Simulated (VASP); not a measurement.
# MnAu2: cell size and functional, part 3 of 3

Which functional gives which lattice for MnAu2? The starting structure is a computed structure from the Materials Project. The first relaxation on each setting starts from this cell expanded by 3 % in volume.

VASP 6.6.1.

Results so far: PBEsol 15.98 Å³ an atom; LDA 15.46 Å³ an atom; PBE 16.85 Å³ an atom; PBEsol + D3(BJ) 15.48 Å³ an atom; r2SCAN 16.73 Å³ an atom; r2SCAN + rVV10 16.52 Å³ an atom.

### Step 8. Relaxation with optB86b-vdW

Level of this step: optB86b-vdW, spin-polarised from a ferromagnetic start (one magnetic atom a cell); plane waves and PAW (Au, Mn_pv) (VASP).

optB86b-vdW pairs nonlocal correlation with a less repulsive exchange of B86b form. This run starts from the cell of an earlier relaxation, which isn't shown; the restart sets up the plane waves anew.

File INCAR:

```
SYSTEM = MnAu2
PREC = Accurate
ENCUT = 450
EDIFF = 1E-06
NELM = 100
ISMEAR = 1
SIGMA = 0.15
LREAL = .FALSE.
ALGO = Normal
GGA = MK
AGGAC = 0
LUSE_VDW = .TRUE.
PARAM1 = 0.1234
PARAM2 = 1
LASPH = .TRUE.
NBANDS = 28
ISPIN = 2
MAGMOM = 0 0 4
LMAXMIX = 4
LORBIT = 11
LWAVE = .FALSE.
LCHARG = .FALSE.
KPAR = 8
IBRION = 2
NSW = 50
ISIF = 3
EDIFFG = -0.006
```

File POSCAR:

```
MnAu2
1.0
    0.0000000000     -3.3648957686      0.0000000000
   -3.3648957686      0.0000000000      0.0000000000
    1.6824478843     -1.6824478843     -4.3459339453
Au Mn
2 1
Direct
    0.3395796640      0.6604203360      0.3208406720
    0.6604203360      0.3395796640      0.6791593280
    0.0000000000      0.0000000000      0.0000000000
```

File KPOINTS:

```
Automatic mesh
0
Gamma
12 12 12
0 0 0
```

The projector-augmented-wave data sets are Au and Mn_pv (PBE family, release 64).

On the command line:

```bash
> mpirun -np 8 vasp_std
```

What it wrote:

```text
[banner, memory and clock lines left out]
running    8 mpi-ranks, on    1 nodes
[...]
[... a notice as in an earlier step ...]

 [... a notice as in an earlier step ...]

 [... a notice as in an earlier step ...]

 LDA part: xc-table for (Slater+PW92), standard interpolation
 POSCAR, INCAR and KPOINTS ok, starting setup
[...]
entering main loop
       N       E                     dE             d eps       ncg     rms          rms(c)
DAV:   1     0.285915343037E+03    0.28592E+03   -0.16852E+04 18632   0.121E+03
DAV:   2     0.170444303021E+01   -0.28421E+03   -0.26700E+03 18648   0.337E+02
DAV:   3    -0.891622483260E+01   -0.10621E+02   -0.10458E+02 20408   0.729E+01
DAV:   4    -0.902584571202E+01   -0.10962E+00   -0.10956E+00 20420   0.724E+00
[...]
DAV:  13    -0.767618969010E+01   -0.53005E-05   -0.82357E-06 20212   0.210E-02    0.118E-02
DAV:  14    -0.767618818926E+01    0.15008E-05   -0.12344E-06 13620   0.808E-03    0.377E-03
DAV:  15    -0.767618849640E+01   -0.30713E-06   -0.22038E-07 10272   0.405E-03
   1 F= -.76761885E+01 E0= -.76765540E+01  d E =-.767619E+01  mag=     3.9878
[... from here on, the cycles between the ionic steps are left out ...]
   2 F= -.76761940E+01 E0= -.76765558E+01  d E =-.550107E-05  mag=     3.9867
   3 F= -.76761983E+01 E0= -.76765614E+01  d E =-.976149E-05  mag=     3.9870
   4 F= -.76761984E+01 E0= -.76765621E+01  d E =-.986492E-05  mag=     3.9873
[...]
reached required accuracy - stopping structural energy minimisation
```

Wall time 2.5 min (8 MPI ranks of AMD EPYC 7R43, shared host); peak memory 4.1 GiB.

Parts of OUTCAR (step 8):

```text
  Total       -0.0104687     -0.0104687     -0.0003827      0.0000000     -0.0000000     -0.0000000
  in kB       -0.3410293     -0.3410293     -0.0124654      0.0000000     -0.0000000     -0.0000000
  external PRESSURE =      -0.2315080 kB  Pullay stress =       0.0000000 kB

 POSITION                                       TOTAL-FORCE (eV/Angst)
 -----------------------------------------------------------------------------------
     -1.68211     -1.68211     -1.39421        -0.000000      0.000000      0.000426
      0.00000     -3.36423     -2.95132         0.000000     -0.000000     -0.000426
      0.00000      0.00000      0.00000         0.000000      0.000000      0.000000
 -----------------------------------------------------------------------------------
    total drift:                                0.000000     -0.000000     -0.000000

  FREE ENERGIE OF THE ION-ELECTRON SYSTEM (eV)
  ---------------------------------------------------
  free  energy   TOTEN  =        -7.6761983613 eV

  energy  without entropy=       -7.6772896619  energy(sigma->0) =       -7.67656213

 magnetization (x)
# of ion       s       p       d       tot
------------------------------------------
    1       -0.034  -0.025   0.096   0.037
    2       -0.034  -0.025   0.096   0.037
    3        0.023   0.014   3.766   3.804
--------------------------------------------------
tot         -0.044  -0.036   3.957   3.877

[... 2 parts as in an earlier step ...]

[... 2 further parts left out ...]
[key lines of the parts left out:]
E-fermi :   8.8846
```

With optB86b-vdW the relaxed cell holds 16.394 Å³ an atom, -2.14 % against the starting cell, with a = 3.364 Å and c = 8.691 Å. That is +2.61 % from PBEsol.

### Step 9. Relaxation with AM05

AM05 is built from the electron gas and the surface model, and does well on lattice constants. This run starts from the cell of an earlier relaxation, which isn't shown; the restart sets up the plane waves anew.

INCAR, as its differences from that of step 8:

```diff
@@ -9,8 +9,3 @@
 ALGO = Normal
-GGA = MK
-AGGAC = 0
-LUSE_VDW = .TRUE.
-PARAM1 = 0.1234
-PARAM2 = 1
-LASPH = .TRUE.
+GGA = AM
 NBANDS = 28
@@ -18,2 +13,3 @@
 MAGMOM = 0 0 4
+LASPH = .TRUE.
 LMAXMIX = 4
```

File POSCAR:

```
MnAu2
1.0
    0.0000000000     -3.3341356814      0.0000000000
   -3.3341356814      0.0000000000      0.0000000000
    1.6670678408     -1.6670678408     -4.3005417997
Au Mn
2 1
Direct
    0.3391139262      0.6608860738      0.3217721477
    0.6608860738      0.3391139262      0.6782278523
    0.0000000000      0.0000000000      0.0000000000
```

KPOINTS is that of step 8.

On the command line:

```bash
> mpirun -np 8 vasp_std
```

What it wrote:

```text
[... set-up lines as in an earlier step ...]
 entering main loop
       N       E                     dE             d eps       ncg     rms          rms(c)
DAV:   1     0.277128435377E+03    0.27713E+03   -0.16793E+04 18620   0.122E+03
DAV:   2    -0.751494296905E+01   -0.28464E+03   -0.26757E+03 18696   0.338E+02
DAV:   3    -0.182381739644E+02   -0.10723E+02   -0.10569E+02 20384   0.734E+01
DAV:   4    -0.183468537131E+02   -0.10868E+00   -0.10863E+00 20472   0.724E+00
[...]
DAV:  12    -0.168069733455E+02   -0.13459E-04   -0.13155E-04 19908   0.877E-02    0.344E-02
DAV:  13    -0.168069746468E+02   -0.13012E-05   -0.75586E-06 20204   0.193E-02    0.126E-02
DAV:  14    -0.168069744320E+02    0.21475E-06   -0.10158E-06 12736   0.869E-03
   1 F= -.16806974E+02 E0= -.16807319E+02  d E =-.168070E+02  mag=     3.9685
[...]
2 F= -.16806953E+02 E0= -.16807285E+02  d E =0.209348E-04  mag=     3.9664
[...]
3 F= -.16806983E+02 E0= -.16807323E+02  d E =-.865545E-05  mag=     3.9678
[...]
4 F= -.16806982E+02 E0= -.16807324E+02  d E =-.745207E-05  mag=     3.9680
[...]
reached required accuracy - stopping structural energy minimisation
```

Elapsed: 93 s, on 8 MPI ranks; peak memory 2.9 GiB; 12 min of CPU time.

Parts of OUTCAR (step 9):

```text
  Total       -0.0076682     -0.0076682     -0.0176839      0.0000000     -0.0000000      0.0000000
  in kB       -0.2570876     -0.2570876     -0.5928804      0.0000000     -0.0000000      0.0000000
  external PRESSURE =      -0.3690185 kB  Pullay stress =       0.0000000 kB

 POSITION                                       TOTAL-FORCE (eV/Angst)
 -----------------------------------------------------------------------------------
     -1.66688     -1.66688     -1.38360         0.000000     -0.000000     -0.004279
     -0.00000     -3.33377     -2.91622        -0.000000      0.000000      0.004279
      0.00000      0.00000      0.00000         0.000000      0.000000      0.000000
 -----------------------------------------------------------------------------------
    total drift:                               -0.000000      0.000000      0.000000

  FREE ENERGIE OF THE ION-ELECTRON SYSTEM (eV)
  ---------------------------------------------------
  free  energy   TOTEN  =       -16.8069818841 eV

  energy  without entropy=      -16.8080072732  energy(sigma->0) =      -16.80732368

 magnetization (x)
# of ion       s       p       d       tot
------------------------------------------
    1       -0.032  -0.024   0.096   0.039
    2       -0.032  -0.024   0.096   0.039
    3        0.019   0.013   3.740   3.772
--------------------------------------------------
tot         -0.045  -0.036   3.931   3.850

[... 2 parts as in an earlier step ...]

[... 2 further parts left out ...]
[key lines of the parts left out:]
E-fermi :   9.2239
```

With AM05 the relaxed cell holds 15.929 Å³ an atom, -4.91 % against the starting cell, with a = 3.334 Å and c = 8.600 Å. That is -0.30 % from PBEsol.

### Step 10. All runs side by side

```tsv
level	volume (Å³/atom)	against the starting cell (%)	a (Å)	c (Å)	pressure left (GPa)	core minutes
PBEsol	15.978	-4.62	3.3405	8.5913	0.04	68.7
LDA	15.464	-7.69	3.3094	8.4715	-0.02	62.5
PBE	16.85	0.59	3.3968	8.7625	0.04	36.9
PBEsol + D3(BJ)	15.477	-7.61	3.2995	8.5298	-0.04	52.3
r2SCAN	16.73	-0.13	3.3896	8.7367	0.04	151.0
r2SCAN + rVV10	16.518	-1.4	3.3722	8.7149	0.01	184.0
optB86b-vdW	16.394	-2.14	3.3642	8.6911	-0.02	65.3
AM05	15.929	-4.91	3.3338	8.5996	-0.04	59.6
```

Core minutes are wall time times ranks, summed over the relaxations behind a row (those for a bulk modulus apart), on shared hosts.

### Step 11. Results

```json
{
 "volume, PBEsol": "15.98 Å³/atom",
 "volume, LDA": "15.46 Å³/atom",
 "volume, PBE": "16.85 Å³/atom",
 "volume, PBEsol + D3(BJ)": "15.48 Å³/atom",
 "volume, r2SCAN": "16.73 Å³/atom",
 "volume, r2SCAN + rVV10": "16.52 Å³/atom",
 "volume, optB86b-vdW": "16.39 Å³/atom",
 "volume, AM05": "15.93 Å³/atom"
}
```

What this shows: Across 8 levels the volume of MnAu2 spans 9.0 %, from 15.46 Å³ an atom (LDA) to 16.85 Å³ (PBE). Adding D3(BJ) to PBEsol changes the volume by -3.1 %. Adding rVV10 to r2SCAN changes the volume by -1.3 %. Spin-orbit coupling is left out of all runs, which can matter with elements this heavy. The largest site moment differs between levels, from 3.60 to 4.11 μB, which bears on the volume too. All runs keep the symmetry of the start, so they can't find a distortion of lower symmetry. Further runs on this material are not shown.

[Lines on the potential files, build, host, timing and source positions are cut from VASP's logs without a mark.]

[Logs are printed without paths, hosts, clocks, repeated set-up lines and the standing remarks that a program may print on its own settings, such as how far it seeks lower states.]

[Hosts, paths, dates, database ids (printed as entryN), source tags and the programs' standing remarks are cut or masked in the printed files.]
